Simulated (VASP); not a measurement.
# Si27BC28 (a cell with a defect) in VASP: notebook

Aim: see how the results for Si27BC28 (a cell with a defect) move with the level of theory and the settings. Levels: PBE, HSE06. Tasks: relaxation of the atoms, single point.

Program: VASP 6.6.1. These are calculated values, not measurements. Logs are shortened: lines on timing, memory, paths and dates and some standing lists are left out, and cuts for length are marked.

**1. Starting point**

The cell holds a defect, 56 atoms: a = 8.184 Å, b = 8.184 Å, c = 10.127 Å, α = 90.00°, β = 90.00°, γ = 120.00°.

**2. Relaxation of the atoms, PBE, collinear spin, ferromagnetic start**

File INCAR:

```
SYSTEM = Si27BC28
PREC = Normal
ENCUT = 450
EDIFF = 1E-6
ISMEAR = 0
SIGMA = 0.01
LREAL = Auto
LASPH = .TRUE.
NELM = 150
ALGO = Normal
ISIF = 2
LWAVE = .FALSE.
LCHARG = .FALSE.
ISPIN = 2
MAGMOM = 0.2 0 0 0 0 0 0 0 0 0 0 0 0 0 0 0 0 0 0 0 0 0 0 0 0 0 0 0 0.2 0 0 0 0 0 0 0 0 0 0 0 0 0 0 0 0 0 0 0 0 0.2 0.2 0.2 0 0 0 0
LORBIT = 11
GGA = PE
IBRION = 2
NSW = 70
EDIFFG = -0.025
AMIX = 0.2
BMIX = 1E-4
AMIX_MAG = 0.8
BMIX_MAG = 1E-4
ICORELEVEL = 1
ISYM = 0
KPAR = 4
NCORE = 2
```

File KPOINTS:

```
regular mesh
0
G
  2 2 2
  0 0 0
```

File POSCAR:

```
Si27BC28
1.0
    1.5465940000      8.0363460000      0.0000000000
   -7.7329770000     -2.6787820000      0.0000000000
    0.0000000000      0.0000000000     10.1265810000
B Si C
1 27 28
Direct
    0.3362765600      0.6733664300      0.9324696500
    0.1904760000      0.2380950000      0.9378460000
    0.6190474300      0.5238092900      0.9378460000
    0.0476188600      0.8095235700      0.9378460000
    0.4761902900      0.0952378600      0.9378460000
    0.9047617100      0.3809521400      0.9378460000
    0.7619045700      0.9523807100      0.9378460000
    0.5238097100      0.9047621400      0.4378460000
    0.3809525700      0.4761907100      0.4378460000
    0.8095240000      0.7619050000      0.4378460000
    0.2380954300      0.0476192900      0.4378460000
    0.6666668600      0.3333335700      0.4378460000
    0.0952382900      0.6190478600      0.4378460000
    0.9523811400      0.1904764300      0.4378460000
    0.2857142900      0.8571428600      0.6878980000
    0.1428571400      0.4285714300      0.6878980000
    0.5714285700      0.7142857100      0.6878980000
    0.0000000000      0.0000000000      0.6878980000
    0.4285714300      0.2857142900      0.6878980000
    0.8571428600      0.5714285700      0.6878980000
    0.7142857100      0.1428571400      0.6878980000
    0.2857142900      0.8571428600      0.1878980000
    0.1428571400      0.4285714300      0.1878980000
    0.5714285700      0.7142857100      0.1878980000
    0.0000000000      0.0000000000      0.1878980000
    0.4285714300      0.2857142900      0.1878980000
    0.8571428600      0.5714285700      0.1878980000
    0.7142857100      0.1428571400      0.1878980000
    0.3271269900      0.6614358100      0.7507239300
    0.1904760000      0.2380950000      0.7498070000
    0.6190474300      0.5238092900      0.7498070000
    0.0476188600      0.8095235700      0.7498070000
    0.4761902900      0.0952378600      0.7498070000
    0.9047617100      0.3809521400      0.7498070000
    0.7619045700      0.9523807100      0.7498070000
    0.5238097100      0.9047621400      0.2498070000
    0.3809525700      0.4761907100      0.2498070000
    0.8095240000      0.7619050000      0.2498070000
    0.2380954300      0.0476192900      0.2498070000
    0.6666668600      0.3333335700      0.2498070000
    0.0952382900      0.6190478600      0.2498070000
    0.9523811400      0.1904764300      0.2498070000
    0.2857142900      0.8571428600      0.5004470000
    0.1428571400      0.4285714300      0.5004470000
    0.5714285700      0.7142857100      0.5004470000
    0.0000000000      0.0000000000      0.5004470000
    0.4285714300      0.2857142900      0.5004470000
    0.8571428600      0.5714285700      0.5004470000
    0.7142857100      0.1428571400      0.5004470000
    0.2901033700      0.8594205700      0.9987990200
    0.1532058300      0.4295822500      0.9925616200
    0.5648304000      0.7103818300      0.0095685300
    0.0000000000      0.0000000000      0.0004470000
    0.4285714300      0.2857142900      0.0004470000
    0.8571428600      0.5714285700      0.0004470000
    0.7142857100      0.1428571400      0.0004470000
```

Potentials or basis: VASP PAW PBE potentials, release 64 (B, Si, C).

Run with:

```sh
> cat potpaw_PBE.64/B/POTCAR potpaw_PBE.64/Si/POTCAR potpaw_PBE.64/C/POTCAR > POTCAR
> mpirun -np 8 vasp_std > vasp.out
```

OUTCAR:

```text
SYSTEM = Si27BC28
   PREC = Normal
   ENCUT = 450
   EDIFF = 1E-6
   ISMEAR = 0
   LREAL = Auto
   LASPH = .TRUE.
   NELM = 150
   ISIF = 2
   ISPIN = 2
   LORBIT = 11
   GGA = PE
   IBRION = 2
   NSW = 70
   EDIFFG = -0.025
   AMIX = 0.2
   AMIX_MAG = 0.8
   ISYM = 0

 ion  position               nearest neighbor table
   1  0.336  0.673  0.932-  29 1.84  50 1.87  51 1.90  52 1.91
   2  0.190  0.238  0.938-  51 1.83  53 1.90  54 1.90  30 1.90   6 3.09   5 3.09   4 3.09   7 3.09
                             3 3.09  18 3.10  16 3.10  19 3.10  25 3.10  23 3.10  26 3.10
   3  0.619  0.524  0.938-  54 1.90  55 1.90  31 1.90  52 1.93   6 3.09   7 3.09   5 3.09   4 3.09
                             2 3.09  19 3.10  17 3.10  20 3.10  26 3.10  24 3.10  27 3.10
   4  0.048  0.810  0.938-  55 1.90  53 1.90  32 1.90  50 1.92   7 3.09   6 3.09   2 3.09   3 3.09
                             5 3.09  20 3.10  18 3.10  15 3.10  27 3.10  25 3.10  22 3.10
   5  0.476  0.095  0.938-  50 1.87  54 1.90  56 1.90  33 1.90   7 3.09   2 3.09   3 3.09   6 3.09
                             4 3.09  15 3.10  19 3.10  21 3.10  22 3.10  26 3.10  28 3.10
   6  0.905  0.381  0.938-  56 1.90  55 1.90  34 1.90  51 1.95   3 3.09   2 3.09   4 3.09   7 3.09
                             5 3.09  21 3.10  20 3.10  16 3.10  28 3.10  27 3.10  23 3.10
   7  0.762  0.952  0.938-  56 1.90  53 1.90  35 1.90  52 1.96   5 3.09   4 3.09   3 3.09   6 3.09
                             2 3.09  17 3.10  21 3.10  18 3.10  24 3.10  28 3.10  25 3.10
   8  0.524  0.905  0.438-  49 1.90  45 1.90  43 1.90  36 1.90  11 3.09  10 3.09  12 3.09   9 3.09
                            13 3.09  14 3.09  28 3.10  24 3.10  22 3.10  21 3.10  17 3.10  15 3.10
   9  0.381  0.476  0.438-  45 1.90  47 1.90  44 1.90  37 1.90  13 3.09  12 3.09  11 3.09   8 3.09
                            14 3.09  10 3.09  24 3.10  26 3.10  23 3.10  17 3.10  19 3.10  16 3.10
[... 64 lines left out ...]
  55  0.857  0.571  0.000-   4 1.90   6 1.90   3 1.90  27 1.90
  56  0.714  0.143  0.000-   6 1.90   7 1.90   5 1.90  28 1.90

IMPORTANT INFORMATION: All symmetrisations will be switched off!
NOSYMM: (Re-)initialisation of all symmetry stuff for point group C_1.

----------------------------------------------------------------------------------------

                                     Primitive cell

  volume of cell :     587.3608

  direct lattice vectors                    reciprocal lattice vectors
     1.546594000  8.036346000  0.000000000    -0.046184391  0.133322844  0.000000000
    -7.732977000 -2.678782000  0.000000000    -0.138553173  0.026664545  0.000000000
     0.000000000  0.000000000 10.126581000     0.000000000  0.000000000  0.098750012

  length of vectors
     8.183813905  8.183813676 10.126581000     0.141095637  0.141095640  0.098750012

  position of ions in fractional coordinates (direct lattice)
     0.336276560  0.673366430  0.932469650
     0.190476000  0.238095000  0.937846000
     0.619047430  0.523809290  0.937846000
     0.047618860  0.809523570  0.937846000
     0.476190290  0.095237860  0.937846000
     0.904761710  0.380952140  0.937846000
[... 48 lines left out ...]
     0.857142860  0.571428570  0.000447000
     0.714285710  0.142857140  0.000447000

  ion indices of the primitive-cell ions
   primitive index   ion index
[... 436 lines left out ...]

 number of electron     223.0000203 magnetization       0.0000002

 number of electron     223.0000203 magnetization      -0.0000000
[... 177 lines left out ...]
--------------------------------------- Ionic step       12  -------------------------------------------

 number of electron     223.0000200 magnetization       0.0000000

 Free energy of the ion-electron system (eV)
  ---------------------------------------------------
  ext. energy  EPLUGINS =         0.00000000
  ---------------------------------------------------
  free energy    TOTEN  =      -420.76807114 eV

  energy without entropy =     -420.76793655  energy(sigma->0) =     -420.76800384

 the core state eigenenergies are
   1-  1s   -164.9842
   2-  1s  -1771.6685  2s   -125.4972  2p    -81.5310
   3-  1s  -1771.6668  2s   -125.4956  2p    -81.5294
   4-  1s  -1771.6760  2s   -125.5034  2p    -81.5373
   5-  1s  -1771.6741  2s   -125.5022  2p    -81.5360
   6-  1s  -1771.6751  2s   -125.5024  2p    -81.5363
   7-  1s  -1771.6716  2s   -125.4998  2p    -81.5336
[... 47 lines left out ...]
  55-  1s   -256.0418
  56-  1s   -256.0446

 E-fermi :   7.8059     XC(G=0): -11.2635

 val. band max:        7.7905327518   @ k =   0.0000   0.0000   0.5000
 cond. band min:       7.8211888348   @ k =   0.0000   0.0000   0.5000
 fundamental gap:      0.0306560830
 Fermi energy:         7.8058607928

 spin component 1

 k-point     1 :       0.0000    0.0000    0.0000
  band No.  band energies     occupation
      1      -7.4895      1.00000
      2      -6.3336      1.00000
      3      -6.2774      1.00000
      4      -5.2315      1.00000
      5      -5.2311      1.00000
      6      -5.2185      1.00000
[... 997 lines left out ...]
    122      11.6975      0.00000
    123      11.9942      0.00000
 Fermi energy:         7.8058607928

 spin component 2

 k-point     1 :       0.0000    0.0000    0.0000
  band No.  band energies     occupation
      1      -7.4895      1.00000
      2      -6.3336      1.00000
      3      -6.2774      1.00000
      4      -5.2315      1.00000
      5      -5.2311      1.00000
      6      -5.2185      1.00000
[... 997 lines left out ...]
    122      11.6975      0.00000
    123      11.9942      0.00000
 [bands above 123 left out]

------------------------ aborting loop because EDIFF is reached ----------------------------------------

  FORCE on cell =-STRESS in cart. coord.  units (eV):
  Direction    XX          YY          ZZ          XY          YZ          ZX
  --------------------------------------------------------------------------------------
  -------------------------------------------------------------------------------------
  Total       -8.6063763     -9.9017275     -8.4604117      0.7353846     -0.0182805     -0.0276301
  in kB      -23.4760984    -27.0095012    -23.0779427      2.0059500     -0.0498647     -0.0753681
  external PRESSURE =     -24.5211808 kB  Pullay stress =       0.0000000 kB
[... 71 lines left out ...]
  FREE ENERGIE OF THE ION-ELECTRON SYSTEM (eV)
  ---------------------------------------------------
  free  energy   TOTEN  =      -420.7680711364 eV

  energy  without entropy=     -420.7679365518  energy(sigma->0) =     -420.76800384

 reached required accuracy - stopping structural energy minimisation

 total charge

# of ion       s       p       d       tot
------------------------------------------
    1        0.621   1.102   0.000   1.723
    2        0.708   0.950   0.000   1.659
    3        0.708   0.950   0.000   1.659
    4        0.708   0.950   0.000   1.658
    5        0.709   0.950   0.000   1.659
    6        0.709   0.950   0.000   1.658
[... 48 lines left out ...]
   55        0.840   1.676   0.000   2.516
   56        0.840   1.676   0.000   2.516
--------------------------------------------------
tot         43.222  73.898   0.000 117.120

 magnetization (x)

# of ion       s       p       d       tot
------------------------------------------
    1        0.000   0.000   0.000   0.000
    2        0.000   0.000   0.000   0.000
    3        0.000   0.000   0.000   0.000
    4       -0.000  -0.000   0.000  -0.000
    5       -0.000  -0.000   0.000  -0.000
    6       -0.000  -0.000   0.000  -0.000
[... 48 lines left out ...]
   55        0.000  -0.000   0.000  -0.000
   56       -0.000   0.000   0.000   0.000
--------------------------------------------------
tot          0.000   0.000   0.000   0.000
```

Run time: 9.6 min. Hardware: 8 MPI ranks of Intel Xeon 6975P-C (Granite Rapids), shared host; peak memory 0.51 GiB.

What came out:

- Free energy: -420.7681 eV
- Energy gained by relaxing: 14.5 meV/atom
- Ionic steps: 12
- Largest force after relaxing: 0.017 eV/Å
- Band gap on the k mesh: none (metal or under the smearing width)
- Net moment: 0.00 μB per cell
- Valence electrons inside the program's atomic spheres: B 1.72; Si 1.66, 1.67; C 2.48, 2.53, 2.52, 2.47, 2.50

Forces in eV/Å, atoms in the order of the input:
```
B   -0.002 -0.002  0.000
Si   0.000 -0.003 -0.008
Si  -0.009 -0.009  0.000
Si   0.002 -0.003  0.001
Si   0.000 -0.006  0.002
Si   0.001 -0.004 -0.001
Si   0.007 -0.009  0.003
Si   0.003  0.008  0.004
Si   0.004  0.005 -0.003
Si  -0.006  0.001  0.000
Si   0.006  0.001  0.005
Si   0.004 -0.001 -0.007
Si  -0.005 -0.001  0.002
Si  -0.004  0.004 -0.001
Si   0.004  0.005 -0.005
Si   0.000  0.004  0.005
Si   0.000 -0.012 -0.011
Si  -0.007  0.004 -0.007
Si   0.003  0.001 -0.007
Si  -0.003  0.004 -0.006
Si  -0.002  0.006 -0.002
Si   0.002 -0.006  0.003
Si  -0.001  0.001  0.005
Si   0.001 -0.005  0.010
Si  -0.003  0.001  0.008
Si  -0.001 -0.005  0.005
Si   0.001  0.005  0.006
Si   0.004  0.001  0.005
C   -0.001  0.003 -0.012
C   -0.004 -0.006  0.004
C    0.000  0.001 -0.003
C    0.005  0.003 -0.002
C    0.003  0.009  0.006
C   -0.010  0.002 -0.007
C   -0.004  0.003 -0.010
C    0.009  0.004 -0.008
C   -0.006  0.006  0.001
C   -0.001 -0.006 -0.002
C    0.004 -0.001 -0.001
C   -0.001  0.004  0.001
C   -0.001 -0.006  0.001
C    0.005 -0.004  0.009
C    0.003 -0.005  0.001
C    0.002 -0.010  0.009
C    0.000  0.006  0.002
C    0.003  0.003  0.000
C    0.004  0.009 -0.002
C   -0.001  0.003  0.008
C   -0.010  0.009  0.001
C    0.003 -0.003  0.001
C   -0.003 -0.002  0.001
C    0.003 -0.006 -0.002
C   -0.006  0.001  0.002
C    0.004 -0.006 -0.007
C    0.004  0.006  0.003
C   -0.003 -0.001  0.000
```

The path:
```
step  energy change (eV)  largest force (eV/Å)  pressure (GPa)
   1              0.0000                3.2660           -1.83
   2             -0.5461                1.6318           -2.21
   3             -0.6017                1.0506           -2.21
   4             -0.7768                0.2857           -2.39
   5             -0.7794                0.2527           -2.41
   6             -0.8033                0.1560           -2.44
   7             -0.8034                0.1538           -2.44
   8             -0.8100                0.0780           -2.44
   9             -0.8102                0.0765           -2.44
  10             -0.8118                0.0365           -2.45
  11             -0.8118                0.0404           -2.45
  12             -0.8122                0.0165           -2.45
```

Core levels (eV, on the scale of the bands):
```tsv
atom	levels
1 B	1s -165.0
2 Si	1s -1771.7, 2s -125.5, 2p -81.5
3 Si	1s -1771.7, 2s -125.5, 2p -81.5
4 Si	1s -1771.7, 2s -125.5, 2p -81.5
5 Si	1s -1771.7, 2s -125.5, 2p -81.5
6 Si	1s -1771.7, 2s -125.5, 2p -81.5
```

Caveat: the k mesh is coarse (spacing up to 0.44 Å⁻¹), so the values aren't converged; the cutoff is under 1.25 times the usual one of these potentials, so pressure, stress and relaxed cells hold a basis-set (Pulay) error.

[end of part 1 of 2]
